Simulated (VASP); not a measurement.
# FeCO3 (R-3c) in VASP: notebook

One crystal, FeCO3, is run at these levels: r2SCAN, r2SCAN+U; tasks: single point.

Program: VASP 6.6.1. These are calculated values, not measurements. Logs are shortened: lines on timing, memory, paths and dates and some standing lists are left out, and cuts for length are marked.

### Step 1. The crystal as given

The structure is trigonal, space group R-3c (No. 167). Conventional cell: a = 4.678 Å, b = 4.678 Å, c = 15.212 Å, α = 90.00°, β = 90.00°, γ = 120.00°. Fe (site symmetry -3) has 6 O at 2.13 Å as nearest neighbours. C (site symmetry 32) is surrounded by 3 O at 1.29 Å. O (site symmetry 2) is surrounded by 1 C at 1.29 Å.

### Step 2. Single point, r2SCAN

The input, POSCAR:

```
FeCO3
1.0
    2.3391112900      1.3504871600      5.0705896300
   -2.3391112900      1.3504871600      5.0705896300
    0.0000000000     -2.7009743200      5.0705896300
Fe C O
2 2 6
Direct
    0.0000000000      0.0000000000      0.0000000000
    0.5000000000      0.5000000000      0.5000000000
    0.2500000000      0.2500000000      0.2500000000
    0.7500000000      0.7500000000      0.7500000000
    0.5250000000      0.9750000000      0.2500000000
    0.2500000000      0.5250000000      0.9750000000
    0.9750000000      0.2500000000      0.5250000000
    0.4750000000      0.0250000000      0.7500000000
    0.7500000000      0.4750000000      0.0250000000
    0.0250000000      0.7500000000      0.4750000000
```

The input, INCAR.step1:

```
SYSTEM = FeCO3
PREC = Accurate
ENCUT = 520
ISMEAR = -1
SIGMA = 0.1
LREAL = .FALSE.
LASPH = .TRUE.
NELM = 100
NBANDS = 41
GGA = PE
ALGO = Normal
EDIFF = 1E-4
LWAVE = .TRUE.
LCHARG = .FALSE.
```

The input, INCAR.step2:

```
SYSTEM = FeCO3
PREC = Accurate
ENCUT = 520
EDIFF = 1E-6
ISMEAR = -1
SIGMA = 0.1
LREAL = .FALSE.
LASPH = .TRUE.
NELM = 100
ALGO = Normal
ISIF = 2
LWAVE = .FALSE.
LCHARG = .FALSE.
METAGGA = R2SCAN
LMIXTAU = .TRUE.
NBANDS = 41
ISTART = 1
```

The input, KPOINTS:

```
regular mesh
0
G
  5 5 5
  0 0 0
```

Potentials or basis: VASP PAW PBE potentials, release 64 (Fe, C, O).

Run with:

```console
> cat potpaw_PBE.64/Fe/POTCAR potpaw_PBE.64/C/POTCAR potpaw_PBE.64/O/POTCAR > POTCAR
> cp INCAR.step1 INCAR
> mpirun -np 1 vasp_std > vasp.out
> cp INCAR.step2 INCAR
> mpirun -np 1 vasp_std > vasp.out
```

OUTCAR:

```text
SYSTEM = FeCO3
   PREC = Accurate
   ENCUT = 520
   EDIFF = 1E-6
   ISMEAR = -1
   LREAL = .FALSE.
   LASPH = .TRUE.
   NELM = 100
   ISIF = 2
   METAGGA = R2SCAN
   ISTART = 1

 ion  position               nearest neighbor table
   1  0.000  0.000  0.000-   6 2.13   9 2.13   8 2.13   5 2.13   7 2.13  10 2.13
   2  0.500  0.500  0.500-   7 2.13  10 2.13   8 2.13   5 2.13   9 2.13   6 2.13
   3  0.250  0.250  0.250-   5 1.29   6 1.29   7 1.29
   4  0.750  0.750  0.750-   8 1.29   9 1.29  10 1.29
   5  0.525  0.975  0.250-   3 1.29   2 2.13   1 2.13
   6  0.250  0.525  0.975-   3 1.29   1 2.13   2 2.13
   7  0.975  0.250  0.525-   3 1.29   2 2.13   1 2.13
   8  0.475  0.025  0.750-   4 1.29   2 2.13   1 2.13
   9  0.750  0.475  0.025-   4 1.29   1 2.13   2 2.13
  10  0.025  0.750  0.475-   4 1.29   2 2.13   1 2.13

  LATTYP: Found a trigonal (rhomboedric) cell.
 ALAT       =     5.7450967261
 COS(alpha) =     0.6684589222

  Lattice vectors:

 A1 = (   2.3391112900,   1.3504871600,   5.0705896300)
 A2 = (  -2.3391112900,   1.3504871600,   5.0705896300)
 A3 = (   0.0000000000,  -2.7009743200,   5.0705896300)

Analysis of symmetry for initial positions (statically):
=====================================================================
 Subroutine PRICEL returns:
 Original cell was already a primitive cell.

 Routine SETGRP: Setting up the symmetry group for a
 trigonal (rhombohedral) supercell.

 Subroutine GETGRP returns: Found 12 space group operations
 (whereof  6 operations were pure point group operations)
 out of a pool of 12 trial point group operations.

The static configuration has the point symmetry S_6 .
 The point group associated with its full space group is D_3d.

Analysis of symmetry for dynamics (positions and initial velocities):
=====================================================================
 Subroutine PRICEL returns:
 Original cell was already a primitive cell.

 Routine SETGRP: Setting up the symmetry group for a
 trigonal (rhombohedral) supercell.

 Subroutine GETGRP returns: Found 12 space group operations
 (whereof  6 operations were pure point group operations)
 out of a pool of 12 trial point group operations.

The dynamic configuration has the point symmetry S_6 .
 The point group associated with its full space group is D_3d.

 Subroutine INISYM returns: Found 12 space group operations
 (whereof  6 operations are pure point group operations),
 and found     1 'primitive' translations

[... 114 lines left out ...]
   PSTRESS=    0.0 pullay stress
   NELECT =      60.0000    total number of electrons
   NUPDOWN=      -1.0000    fix difference up-down
   EMIN   =  10.00;   EMAX   =-10.00  energy-range for DOS
   EFERMI =   0.00;   METHOD = LEGACY
   ISMEAR =    -1;   SIGMA  =   0.10  broadening in eV -4-tet -1-fermi 0-gaus
   EFERMI_NEDOS =   21; number of points for ismear=-14 and -15
   IALGO  =     38    algorithm
   IMIX   =      4    mixing-type and parameters
     AMIX     =   0.40;   BMIX     =  1.00
     AMIX_MAG =   1.60;   BMIX_MAG =  1.00
  volume/ion in A,a.u.               =       9.61        64.86
  Fermi-wavevector in a.u.,A,eV,Ry     =   1.399184  2.644075 26.636349  1.957716
  Thomas-Fermi vector in A             =   2.522269
   LORBIT       =      0    0 simple, 1 ext, 2 COOP (PROOUT), +10 PAW based schemes
   METAGGA = R2SCAN    functional components
   LHFCALC =     F    Hartree Fock is set to
   AEXX    =    0.0000 exact exchange contribution
   IVDW    =     0    specifies the selected vdW correction
   LEPSILON=     F    determine dielectric tensor
   LRPA    =     F    only Hartree local field effects (RPA)
 non-spin polarized calculation
  energy-cutoff  :      520.00
  volume of cell :       96.11
 maximum number of plane-waves:      2601
 NGX is ok and might be reduce to    48
   NGX = 21   NGY = 21   NGZ = 21

 number of electron      59.9999999 magnetization

 Free energy of the ion-electron system (eV)
  ---------------------------------------------------
  ext. energy  EPLUGINS =         0.00000000
  ---------------------------------------------------
  free energy    TOTEN  =       -95.61654319 eV

  energy without entropy =      -95.61570135  energy(sigma->0) =      -95.61612227

 E-fermi :   4.2836     XC(G=0): -11.6584

 val. band max:        3.4376216047   @ k =   0.4000   0.4000  -0.0000
 cond. band min:       5.1070379657   @ k =   0.4000   0.4000  -0.0000
 fundamental gap:      1.6694163610
 Fermi energy:         4.2835820967

 k-point     1 :       0.0000    0.0000    0.0000
  band No.  band energies     occupation
      1     -22.0473      2.00000
      2     -21.5792      2.00000
      3     -18.5355      2.00000
      4     -18.5355      2.00000
      5     -18.3469      2.00000
      6     -18.3469      2.00000
[... 825 lines left out ...]
     40      13.7103      0.00000
     41      14.0261      0.00000

------------------------ aborting loop because EDIFF is reached ----------------------------------------

  FORCE on cell =-STRESS in cart. coord.  units (eV):
  Direction    XX          YY          ZZ          XY          YZ          ZX
  --------------------------------------------------------------------------------------
  -------------------------------------------------------------------------------------
  Total       -6.9861381     -6.9861446    -10.1908095      0.0000000      0.0000000      0.0000000
  in kB     -116.4653374   -116.4654456   -169.8901531      0.0000000      0.0000000      0.0000000
  external PRESSURE =    -134.2736454 kB  Pullay stress =       0.0000000 kB

 VOLUME and BASIS-vectors are now :
 -----------------------------------------------------------------------------
  energy-cutoff  :      520.00
  volume of cell :       96.11
      direct lattice vectors                 reciprocal lattice vectors
     2.339111290  1.350487160  5.070589630     0.213756396  0.123412256  0.065738574
    -2.339111290  1.350487160  5.070589630    -0.213756396  0.123412256  0.065738574
     0.000000000 -2.700974320  5.070589630     0.000000000 -0.246824511  0.065738574

 POSITION                                       TOTAL-FORCE (eV/Angst)
 -----------------------------------------------------------------------------------
      0.00000      0.00000      0.00000        -0.000000      0.000000      0.000000
      0.00000      0.00000      7.60588        -0.000000      0.000000      0.000000
      0.00000      0.00000      3.80294        -0.000000      0.000000      0.000000
      0.00000      0.00000     11.40883        -0.000000      0.000000      0.000000
     -1.05260      1.35049      8.87353         1.085596      0.000000     -0.000000
     -0.64326     -1.58682      8.87353        -0.542798      0.940154      0.000000
      1.69586      0.23634      8.87353        -0.542798     -0.940154      0.000000
      1.05260     -1.35049      6.33824        -1.085596      0.000000      0.000000
      0.64326      1.58682      6.33824         0.542798     -0.940154      0.000000
     -1.69586     -0.23634      6.33824         0.542798      0.940154      0.000000
 -----------------------------------------------------------------------------------
    total drift:                               -0.000000     -0.000000      0.000000

  FREE ENERGIE OF THE ION-ELECTRON SYSTEM (eV)
  ---------------------------------------------------
  free  energy   TOTEN  =       -95.6165431854 eV

  energy  without entropy=      -95.6157013457  energy(sigma->0) =      -95.61612227
```

OUTCAR.step1:

```text
SYSTEM = FeCO3
   PREC = Accurate
   ENCUT = 520
   ISMEAR = -1
   LREAL = .FALSE.
   LASPH = .TRUE.
[... 1084 lines left out ...]
      1.05260     -1.35049      6.33824        -1.525950      0.000000      0.000000
      0.64326      1.58682      6.33824         0.762975     -1.321512     -0.000000
     -1.69586     -0.23634      6.33824         0.762975      1.321512     -0.000000
 -----------------------------------------------------------------------------------
    total drift:                               -0.000000     -0.000000      0.000000

  FREE ENERGIE OF THE ION-ELECTRON SYSTEM (eV)
  ---------------------------------------------------
  free  energy   TOTEN  =       -74.2293760129 eV

  energy  without entropy=      -74.1505120431  energy(sigma->0) =      -74.18994403
```

OSZICAR.step1:

```text
N       E                     dE             d eps       ncg     rms          rms(c)
DAV:   1     0.701263362166E+03    0.70126E+03   -0.28930E+04  1566   0.159E+03
DAV:   2     0.786363867564E+01   -0.69340E+03   -0.63249E+03  1680   0.434E+02
DAV:   3    -0.791381019265E+02   -0.87002E+02   -0.83333E+02  1894   0.178E+02
DAV:   4    -0.826997929714E+02   -0.35617E+01   -0.35222E+01  1964   0.387E+01
DAV:   5    -0.828703637854E+02   -0.17057E+00   -0.17039E+00  2196   0.747E+00    0.244E+01
DAV:   6    -0.862649765053E+02   -0.33946E+01   -0.14195E+02  2193   0.819E+01    0.471E+01
DAV:   7    -0.741542646064E+02    0.12111E+02   -0.79531E+01  1922   0.128E+02    0.858E+00
DAV:   8    -0.742629557883E+02   -0.10869E+00   -0.55471E+00  1812   0.111E+01    0.430E+00
DAV:   9    -0.742191731763E+02    0.43783E-01   -0.71987E-01  2380   0.703E+00    0.128E+00
DAV:  10    -0.742307634131E+02   -0.11590E-01   -0.10690E-01  2068   0.203E+00    0.490E-01
DAV:  11    -0.742295200730E+02    0.12433E-02   -0.12466E-02  1851   0.700E-01    0.257E-01
DAV:  12    -0.742293492869E+02    0.17079E-03   -0.39422E-03  2404   0.588E-01    0.122E-01
DAV:  13    -0.742293760129E+02   -0.26726E-04   -0.66573E-04  1998   0.155E-01
   1 F= -.74229376E+02 E0= -.74189944E+02  d E =-.788640E-01
```

It took 4.1 min on 1 thread of Intel Xeon 6975P-C (Granite Rapids), shared host; peak memory 0.39 GiB.

Results:

- Free energy: -95.6165 eV
- Pressure: -13.4 GPa
- Largest force: 1.086 eV/Å
- Band gap on the k mesh: 1.67 eV, direct

Forces in eV/Å, atoms in the order of the input:
```
Fe   0.000  0.000  0.000
Fe   0.000  0.000  0.000
C    0.000  0.000  0.000
C    0.000  0.000  0.000
O    1.086  0.000  0.000
O   -0.543  0.940  0.000
O   -0.543 -0.940  0.000
O   -1.086  0.000  0.000
O    0.543 -0.940  0.000
O    0.543  0.940  0.000
```

Caveat: the PAW data sets were made with another functional, which shifts forces and pressure a little; an odd mesh through Γ misses points on the zone boundary, where band edges often lie.

### Step 3. Single point, r2SCAN+U

POSCAR is that of step 2.

The input, INCAR.step1:

```
SYSTEM = FeCO3
PREC     = Accurate       ! precision mode
ENCUT    = 520            ! plane-wave cutoff, eV
ISMEAR   = -1             ! smearing method
SIGMA    = 0.1            ! smearing width, eV
LREAL    = .FALSE.        ! projectors in reciprocal space
LASPH    = .TRUE.         ! aspherical terms in the spheres
NELM     = 150            ! most SCF steps
LMAXMIX  = 4              ! l up to which the mixer works
LDAU     = .TRUE.         ! DFT+U
LDAUTYPE = 2            
LDAUL    = 2 -1 -1        ! shell
LDAUU    = 2 0 0          ! U, eV
LDAUJ    = 0 0 0        
NBANDS   = 41             ! bands
GGA      = PE             ! functional
ALGO     = Normal         ! electronic algorithm
EDIFF    = 1E-4           ! SCF threshold, eV
LWAVE    = .TRUE.         ! write WAVECAR
LCHARG   = .FALSE.        ! write CHGCAR
```

The input, INCAR.step2:

```
SYSTEM = FeCO3
PREC     = Accurate       ! precision mode
ENCUT    = 520            ! plane-wave cutoff, eV
EDIFF    = 1E-7           ! SCF threshold, eV
ISMEAR   = -1             ! smearing method
SIGMA    = 0.1            ! smearing width, eV
LREAL    = .FALSE.        ! projectors in reciprocal space
LASPH    = .TRUE.         ! aspherical terms in the spheres
NELM     = 150            ! most SCF steps
ALGO     = Normal         ! electronic algorithm
ISIF     = 2              ! what is computed and relaxed
LWAVE    = .FALSE.        ! write WAVECAR
LCHARG   = .FALSE.        ! write CHGCAR
LMAXMIX  = 4              ! l up to which the mixer works
LDAU     = .TRUE.         ! DFT+U
LDAUTYPE = 2            
LDAUL    = 2 -1 -1        ! shell
LDAUU    = 2 0 0          ! U, eV
LDAUJ    = 0 0 0        
LDAUPRINT= 1            
METAGGA  = R2SCAN         ! meta-GGA
LMIXTAU  = .TRUE.       
NBANDS   = 41             ! bands
ISTART   = 1
```

KPOINTS is that of step 2.

Potentials or basis: VASP PAW PBE potentials, release 64 (Fe, C, O).

Run with:

```console
> cat potpaw_PBE.64/Fe/POTCAR potpaw_PBE.64/C/POTCAR potpaw_PBE.64/O/POTCAR > POTCAR
> cp INCAR.step1 INCAR
> mpirun -np 1 vasp_std > vasp.out
> cp INCAR.step2 INCAR
> mpirun -np 1 vasp_std > vasp.out
```

Run time: 4.8 min. Hardware: 1 thread of Intel Xeon 6975P-C (Granite Rapids), shared host; peak memory 0.39 GiB.

Results (log left out):

| Item | Value |
| --- | --- |
| Free energy | -94.0108 eV |
| Pressure | -11.2 GPa |
| Largest force | 0.904 eV/Å |
| Band gap on the k mesh | 3.03 eV, indirect (least direct gap 3.06 eV) |

Forces on the atoms (eV/Å):
```
Fe   0.000  0.000  0.000
Fe   0.000  0.000  0.000
C    0.000  0.000  0.000
C    0.000  0.000  0.000
O    0.904  0.000  0.000
O   -0.452  0.783  0.000
O   -0.452 -0.783  0.000
O   -0.904  0.000  0.000
O    0.452 -0.783  0.000
O    0.452  0.783  0.000
```

Stress tensor (GPa, compression positive):
```
 -9.61   0.00   0.00
  0.00  -9.61   0.00
  0.00   0.00 -14.45
```

Levels at points of the mesh, in eV from the valence-band top:
```csv
k point,band 28,band 29,band 30,band 31,band 32,band 33
"(0.00, 0.00, 0.00)",-0.25,-0.25,-0.14,3.22,3.22,3.85
```

Eigenvalues of the final occupation matrices:
| site | spin | trace | eigenvalues |
| --- | --- | --- | --- |
| site 1 d | 1 | 3.10 | 0.13 0.13 0.95 0.95 0.95 |
| site 1 d | 2 | 3.10 | 0.13 0.13 0.95 0.95 0.95 |
| site 2 d | 1 | 3.10 | 0.13 0.13 0.95 0.95 0.95 |
| site 2 d | 2 | 3.10 | 0.13 0.13 0.95 0.95 0.95 |

Caveat: the PAW data sets were made with another functional, which shifts forces and pressure a little; an odd mesh through Γ misses points on the zone boundary, where band edges often lie. Spin polarisation is off, so any magnetic state and its effect on volume and gap are missing.
